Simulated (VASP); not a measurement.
# CrRu (P-6m2) in VASP: notebook

The runs below take CrRu through single point, with PBEsol.

All numbers are computed with VASP 6.6.1; they aren't measurements. Logs are shortened: lines on timing, memory, paths and dates and some standing lists are left out, and cuts for length are marked.

**1. The cell of the first run**

Symmetry: P-6m2, No. 187, hexagonal system. Conventional cell: a = 2.609 Å, b = 2.609 Å, c = 4.132 Å, α = 90.00°, β = 90.00°, γ = 120.00°. Cr (site symmetry -6m2) has 6 Ru at 2.56 Å and 6 Cr at 2.61 Å within 3.4 Å. Ru (site symmetry -6m2) has 6 Cr at 2.56 Å and 6 Ru at 2.61 Å within 3.4 Å.

**2. Single point, PBEsol, collinear spin, ferromagnetic start**

INCAR reads:

```
SYSTEM = CrRu
PREC = Accurate
ENCUT = 520
EDIFF = 1E-6
ISMEAR = 1
SIGMA = 0.1
LREAL = .False.
LASPH = .True.
NELM = 150
ALGO = Normal
ISIF = 2
LWAVE = .False.
LCHARG = .True.
ISPIN = 2
MAGMOM = 3 0
LORBIT = 11
LMAXMIX = 4
GGA = PS
LELF = .True.
LVHAR = .True.
NBANDS = 24
```

KPOINTS reads:

```
regular mesh
0
Gamma
  10 10 6
  0 0 0
```

POSCAR reads:

```
CrRu
1.0
    2.6093705379      0.0000000000      0.0000000000
   -1.3046852690      2.2597807454      0.0000000000
    0.0000000000      0.0000000000      4.1319079208
Cr Ru
1 1
Direct
    0.6666666667      0.3333333333      0.0000000000
    0.3333333333      0.6666666667      0.5000000000
```

Potentials or basis: VASP PAW PBE potentials, release 64 (Cr_pv, Ru_pv).

Started as:

```
> cat potpaw_PBE.64/Cr_pv/POTCAR potpaw_PBE.64/Ru_pv/POTCAR > POTCAR
> mpirun -np 1 vasp_std > vasp.out
```

OUTCAR:

```text
SYSTEM = CrRu
   PREC = Accurate
   ENCUT = 520
   EDIFF = 1E-6
   ISMEAR = 1
   LREAL = .False.
   LASPH = .True.
   NELM = 150
   ISIF = 2
   ISPIN = 2
   LORBIT = 11
   GGA = PS

 ion  position               nearest neighbor table
   1  0.667  0.333  0.000-   2 2.56   2 2.56   2 2.56   2 2.56   2 2.56   2 2.56
   2  0.333  0.667  0.500-   1 2.56   1 2.56   1 2.56   1 2.56   1 2.56   1 2.56

  LATTYP: Found a hexagonal cell.
 ALAT       =     2.6093705379
 C/A-ratio  =     1.5834883781

  Lattice vectors:

 A1 = (   2.6093705379,   0.0000000000,   0.0000000000)
 A2 = (  -1.3046852690,   2.2597807454,   0.0000000000)
 A3 = (   0.0000000000,   0.0000000000,   4.1319079208)

Analysis of symmetry for initial positions (statically):
=====================================================================
 Subroutine PRICEL returns:
 Original cell was already a primitive cell.

 Routine SETGRP: Setting up the symmetry group for a
 hexagonal supercell.

 Subroutine GETGRP returns: Found 12 space group operations
 (whereof 12 operations were pure point group operations)
 out of a pool of 24 trial point group operations.

The static configuration has the point symmetry D_3h.

Analysis of symmetry for dynamics (positions and initial velocities):
=====================================================================
 Subroutine PRICEL returns:
 Original cell was already a primitive cell.

 Routine SETGRP: Setting up the symmetry group for a
 hexagonal supercell.

 Subroutine GETGRP returns: Found 12 space group operations
 (whereof 12 operations were pure point group operations)
 out of a pool of 24 trial point group operations.

The dynamic configuration has the point symmetry D_3h.

Analysis of structural, dynamic, and magnetic symmetry:
=====================================================================
 Subroutine PRICEL returns:
 Original cell was already a primitive cell.

 Routine SETGRP: Setting up the symmetry group for a
 hexagonal supercell.

 Subroutine GETGRP returns: Found 12 space group operations
 (whereof 12 operations were pure point group operations)
 out of a pool of 24 trial point group operations.

The overall configuration has the point symmetry D_3h.

 Subroutine INISYM returns: Found 12 space group operations
 (whereof 12 operations are pure point group operations),
 and found     1 'primitive' translations

----------------------------------------------------------------------------------------

                                     Primitive cell

  volume of cell :      24.3642

  direct lattice vectors                    reciprocal lattice vectors
     2.609370538  0.000000000  0.000000000     0.383234188  0.221260404  0.000000000
    -1.304685269  2.259780745  0.000000000     0.000000000  0.442520807  0.000000000
     0.000000000  0.000000000  4.131907921     0.000000000  0.000000000  0.242018946

  length of vectors
     2.609370538  2.609370167  4.131907921     0.442520744  0.442520807  0.242018946

  position of ions in fractional coordinates (direct lattice)
     0.666666667  0.333333333  0.000000000
     0.333333333  0.666666667  0.500000000

  ion indices of the primitive-cell ions
   primitive index   ion index
                 1           1
                 2           2

----------------------------------------------------------------------------------------

 KPOINTS: regular mesh

Automatic generation of k-mesh.
 Grid dimensions read from file:
 generate k-points for:   10   10    6

 Generating k-lattice:

  Cartesian coordinates                     Fractional coordinates (reciprocal lattice)
     0.038323419  0.022126040  0.000000000     0.100000000  0.000000000  0.000000000
     0.000000000  0.044252081  0.000000000     0.000000000  0.100000000  0.000000000
     0.000000000  0.000000000  0.040336491     0.000000000  0.000000000  0.166666667

  Length of vectors
     0.044252074  0.044252081  0.040336491

  Shift w.r.t. Gamma in fractional coordinates (k-lattice)
     0.000000000  0.000000000  0.000000000

 Subroutine IBZKPT returns following result:
 ===========================================

 Found     56 irreducible k-points:

 Following reciprocal coordinates:
            Coordinates               Weight
  0.000000  0.000000  0.000000      1.000000
  0.100000  0.000000  0.000000      6.000000
  0.200000  0.000000  0.000000      6.000000
  0.300000 -0.000000  0.000000      6.000000
  0.400000  0.000000  0.000000      6.000000
  0.500000  0.000000  0.000000      3.000000
[... 16 lines left out ...]
  0.300000  0.100000  0.166667     24.000000
  0.400000  0.100000  0.166667     24.000000
 [... further k-points ...]
   k-points           NKPTS =     56   k-points in BZ     NKDIM =     56   number of bands    NBANDS=     24
   number of dos      NEDOS =    301   number of ions     NIONS =      2
   total plane-waves  NPLWV =  12800
   dimension x,y,z NGX =    20 NGY =   20 NGZ =   32
   dimension x,y,z NGXF=    40 NGYF=   40 NGZF=   64
   ions per type =               1   1
   NGX,Y,Z   is equivalent  to a cutoff of  12.74, 12.74, 12.88 a.u.
   NGXF,Y,Z  is equivalent  to a cutoff of  25.48, 25.48, 25.75 a.u.
 SYSTEM =  CrRu
   PREC   = accura    normal or accurate (medium, high low for compatibility)
   ISTART =      0    job   : 0-new  1-cont  2-samecut
   ICHARG =      2    charge: 1-file 2-atom 10-const
   ISPIN  =      2    spin polarized calculation?
   LNONCOLLINEAR =      F non collinear calculations
   LSORBIT =      F    spin-orbit coupling
   LASPH  =      T    aspherical Exc in radial PAW
   ENCUT  =  520.0 eV  38.22 Ry    6.18 a.u.   4.85  4.85  7.68*2*pi/ulx,y,z
   NELM   =    150;   NELMIN=  2; NELMDL= -5     # of ELM steps
   EDIFF  = 0.1E-05   stopping-criterion for ELM
   LREAL  =      F    real-space projection
   EDIFFG = 0.1E-04   stopping-criterion for IOM
   NSW    =      0    number of steps for IOM
   IBRION =     -1    ionic relax: 0-MD 1-quasi-New 2-CG
   NFREE  =      0    steps in history (QN), initial steepest desc. (CG)
   ISIF   =      2    stress and relaxation
   ISYM   =      2    0-nonsym 1-usesym 2-fastsym
   POTIM  = 0.5000    time-step for ionic-motion
   TEBEG  =    0.0;   TEEND  =   0.0 temperature during run
   PSTRESS=    0.0 pullay stress
   NELECT =      26.0000    total number of electrons
   NUPDOWN=      -1.0000    fix difference up-down
   EMIN   =  10.00;   EMAX   =-10.00  energy-range for DOS
   EFERMI =   0.00;   METHOD = LEGACY
   ISMEAR =     1;   SIGMA  =   0.10  broadening in eV -4-tet -1-fermi 0-gaus
   EFERMI_NEDOS =   21; number of points for ismear=-14 and -15
   IALGO  =     38    algorithm
   IMIX   =      4    mixing-type and parameters
     AMIX     =   0.40;   BMIX     =  1.00
     AMIX_MAG =   1.60;   BMIX_MAG =  1.00
  volume/ion in A,a.u.               =      12.18        82.21
  Fermi-wavevector in a.u.,A,eV,Ry     =   1.672945  3.161408 38.079246  2.798746
  Thomas-Fermi vector in A             =   2.758003
   LORBIT       =     11    0 simple, 1 ext, 2 COOP (PROOUT), +10 PAW based schemes
   GGA     = PS    functional components
   LHFCALC =     F    Hartree Fock is set to
   AEXX    =    0.0000 exact exchange contribution
   IVDW    =     0    specifies the selected vdW correction
   LEPSILON=     F    determine dielectric tensor
   LRPA    =     F    only Hartree local field effects (RPA)
 spin polarized calculation
 Methfessel and Paxton  Order N= 1 SIGMA  =   0.10
  energy-cutoff  :      520.00
  volume of cell :       24.36
 maximum number of plane-waves:       675
 NGX is ok and might be reduce to    20
   NGX =  9   NGY =  9   NGZ = 15

 number of electron      26.0000005 magnetization       0.0015582

 Free energy of the ion-electron system (eV)
  ---------------------------------------------------
  ext. energy  EPLUGINS =         0.00000000
  ---------------------------------------------------
  free energy    TOTEN  =       -20.11061146 eV

  energy without entropy =      -20.11015289  energy(sigma->0) =      -20.11045860

 E-fermi :  12.0861     XC(G=0): -14.2434

 val. band max:       12.0858847967   @ k =   0.1000   0.0000   0.1667
 cond. band min:      12.1348254659   @ k =   0.3000   0.2000   0.5000
 fundamental gap:      0.0489406692
 Fermi energy:        12.0860727944

 spin component 1

 k-point     1 :       0.0000    0.0000    0.0000
  band No.  band energies     occupation
      1     -31.1771      1.00000
      2     -30.2468      1.00000
      3     -30.2468      1.00000
      4     -30.0514      1.00000
      5     -30.0514      1.00000
      6     -30.0023      1.00000
[... 16 lines left out ...]
     23      32.0837      0.00000
     24      33.2143      0.00000

 k-point     2 :       0.1000    0.0000    0.0000
  band No.  band energies     occupation
      1     -31.1414      1.00000
      2     -30.3151      1.00000
      3     -30.2688      1.00000
      4     -30.1428      1.00000
      5     -30.0658      1.00000
      6     -30.0172      1.00000
[... 586 lines left out ...]
 k-point    24 :       0.4000    0.1000    0.1667
  band No.  band energies     occupation
      1     -31.1685      1.00000
      2     -30.7769      1.00000
      3     -30.6117      1.00000
      4     -30.4844      1.00000
      5     -30.2819      1.00000
      6     -30.2186      1.00000
[... 16 lines left out ...]
     23      26.0266      0.00000
     24      28.1774      0.00000

 [... further k-points ...]

 spin component 2

 k-point     1 :       0.0000    0.0000    0.0000
  band No.  band energies     occupation
      1     -31.1765      1.00000
      2     -30.2457      1.00000
      3     -30.2457      1.00000
      4     -30.0510      1.00000
      5     -30.0510      1.00000
      6     -30.0018      1.00000
[... 16 lines left out ...]
     23      32.0840      0.00000
     24      33.2150      0.00000

 k-point     2 :       0.1000    0.0000    0.0000
  band No.  band energies     occupation
      1     -31.1408      1.00000
      2     -30.3142      1.00000
      3     -30.2678      1.00000
      4     -30.1423      1.00000
      5     -30.0654      1.00000
      6     -30.0166      1.00000
[... 586 lines left out ...]
 k-point    24 :       0.4000    0.1000    0.1667
  band No.  band energies     occupation
      1     -31.1684      1.00000
      2     -30.7759      1.00000
      3     -30.6108      1.00000
      4     -30.4838      1.00000
      5     -30.2812      1.00000
      6     -30.2180      1.00000
[... 16 lines left out ...]
     23      26.0271      0.00000
     24      28.1778      0.00000

 [... further k-points ...]
[... 5 lines left out ...]
  --------------------------------------------------------------------------------------
  -------------------------------------------------------------------------------------
  Total        1.1301812      1.1301808      0.8926471     -0.0000000      0.0000000      0.0000000
  in kB       74.3200452     74.3200171     58.6999426     -0.0000000      0.0000000      0.0000000
  external PRESSURE =      69.1133350 kB  Pullay stress =       0.0000000 kB

 VOLUME and BASIS-vectors are now :
 -----------------------------------------------------------------------------
  energy-cutoff  :      520.00
  volume of cell :       24.36
      direct lattice vectors                 reciprocal lattice vectors
     2.609370538  0.000000000  0.000000000     0.383234188  0.221260404  0.000000000
    -1.304685269  2.259780745  0.000000000     0.000000000  0.442520807  0.000000000
     0.000000000  0.000000000  4.131907921     0.000000000  0.000000000  0.242018946

 POSITION                                       TOTAL-FORCE (eV/Angst)
 -----------------------------------------------------------------------------------
      1.30469      0.75326      0.00000         0.000000      0.000000      0.000000
     -0.00000      1.50652      2.06595        -0.000000     -0.000000      0.000000
 -----------------------------------------------------------------------------------
    total drift:                               -0.000000      0.000001     -0.000000

  FREE ENERGIE OF THE ION-ELECTRON SYSTEM (eV)
  ---------------------------------------------------
  free  energy   TOTEN  =       -20.1106114566 eV

  energy  without entropy=      -20.1101528935  energy(sigma->0) =      -20.11045860

 total charge

# of ion       s       p       d       tot
------------------------------------------
    1        0.418   6.377   4.227  11.021
    2        0.453   6.356   6.060  12.868
--------------------------------------------------
tot          0.871  12.732  10.287  23.890

 magnetization (x)

# of ion       s       p       d       tot
------------------------------------------
    1        0.000   0.000   0.001   0.001
    2       -0.000   0.000  -0.000  -0.000
--------------------------------------------------
tot          0.000   0.000   0.001   0.001
```

It took 61 s on 1 thread of Intel Xeon Platinum 8259CL at 2.50GHz (Skylake/Cascade Lake), shared host; peak memory 0.18 GiB.

Results:

```yaml
Free_energy: -20.1106 eV
Pressure: 6.9 GPa
Band_gap_on_the_k_mesh: zero (filled and empty bands overlap)
Net_moment: 0.00 μB per cell
Valence_electrons_inside_the_program's_atomic_spheres: Cr 11.02; Ru 12.87
```

Caveat: the starting moments collapsed, and a magnetic state may lie lower; the PAW data sets were made with another functional, which shifts forces and pressure a little.

**3. Single point, PBEsol, collinear spin, ferromagnetic start**

This run uses another cell than the first one, of 12.57 Å³/atom, 1.032 times its volume.

INCAR reads:

```
SYSTEM = CrRu
ALGO = Normal
EDIFF = 1E-6
ENCUT = 520
GGA = PS
ISIF = 2
ISMEAR = 1
ISPIN = 2
LASPH = .True.
LCHARG = .False.
LMAXMIX = 4
LORBIT = 11
LREAL = .False.
LWAVE = .False.
MAGMOM = 3 0
NBANDS = 24
NELM = 150
PREC = Accurate
SIGMA = 0.1
```

KPOINTS reads:

```
k-points
0
Gamma
  10 10 6
  0 0 0
```

POSCAR reads:

```
CrRu
1.0
    2.6368396148      0.0000000000      0.0000000000
   -1.3184198074      2.2835696593      0.0000000000
    0.0000000000      0.0000000000      4.1754048848
Cr Ru
1 1
Direct
    0.6666666667      0.3333333333      0.0000000000
    0.3333333333      0.6666666667      0.5000000000
```

Potentials or basis: VASP PAW PBE potentials, release 64 (Cr_pv, Ru_pv).

Started as:

```
> cat potpaw_PBE.64/Cr_pv/POTCAR potpaw_PBE.64/Ru_pv/POTCAR > POTCAR
> mpirun -np 1 vasp_std > vasp.out
```

It took 62 s on 1 thread of Intel Xeon Platinum 8259CL at 2.50GHz (Skylake/Cascade Lake), shared host; peak memory 0.18 GiB.

It converged, with:

```
Free energy                                           : -20.1201 eV
Pressure                                              : -2.9 GPa
Band gap on the k mesh                                : zero (filled and empty bands overlap)
Net moment                                            : 0.00 μB per cell
Valence electrons inside the program's atomic spheres : Cr 10.95; Ru 12.80
```

Stress tensor (GPa, compression positive):
```
-2.44  0.00  0.00
 0.00 -2.44  0.00
 0.00  0.00 -3.95
```

Levels at points of the mesh, in eV from the Fermi level:
Spin up:
```csv
k point,band 11,band 12,band 13,band 14,band 15,band 16
"(0.00, 0.00, 0.00)",-0.89,-0.27,-0.27,-0.07,-0.07,1.40
"(0.50, 0.00, 0.00)",-1.32,-0.73,-0.16,2.17,2.51,2.57
"(0.00, 0.00, 0.50)",-2.34,-0.93,-0.93,-0.92,1.42,1.42
"(0.50, 0.00, 0.50)",-0.54,0.56,1.09,1.10,2.36,2.40
```
Spin down:
| k point | band 9 | band 10 | band 11 | band 12 | band 13 | band 14 | band 15 | band 16 | band 17 | band 18 |
| --- | --- | --- | --- | --- | --- | --- | --- | --- | --- | --- |
| (0.00, 0.00, 0.00) | -2.13 | -2.13 | -0.89 | -0.27 | -0.27 | -0.07 | -0.07 | 1.40 | 2.01 | 2.01 |
| (0.50, 0.00, 0.00) | -3.80 | -1.77 | -1.32 | -0.73 | -0.16 | 2.17 | 2.51 | 2.57 | 4.23 | 6.39 |
| (0.00, 0.00, 0.50) | -2.51 | -2.34 | -2.34 | -0.93 | -0.93 | -0.92 | 1.42 | 1.42 | 1.58 | 1.58 |
| (0.50, 0.00, 0.50) | -3.35 | -2.24 | -0.54 | 0.56 | 1.09 | 1.10 | 2.36 | 2.40 | 3.44 | 3.88 |

Caveat: the starting moments collapsed, and a magnetic state may lie lower; the PAW data sets were made with another functional, which shifts forces and pressure a little.
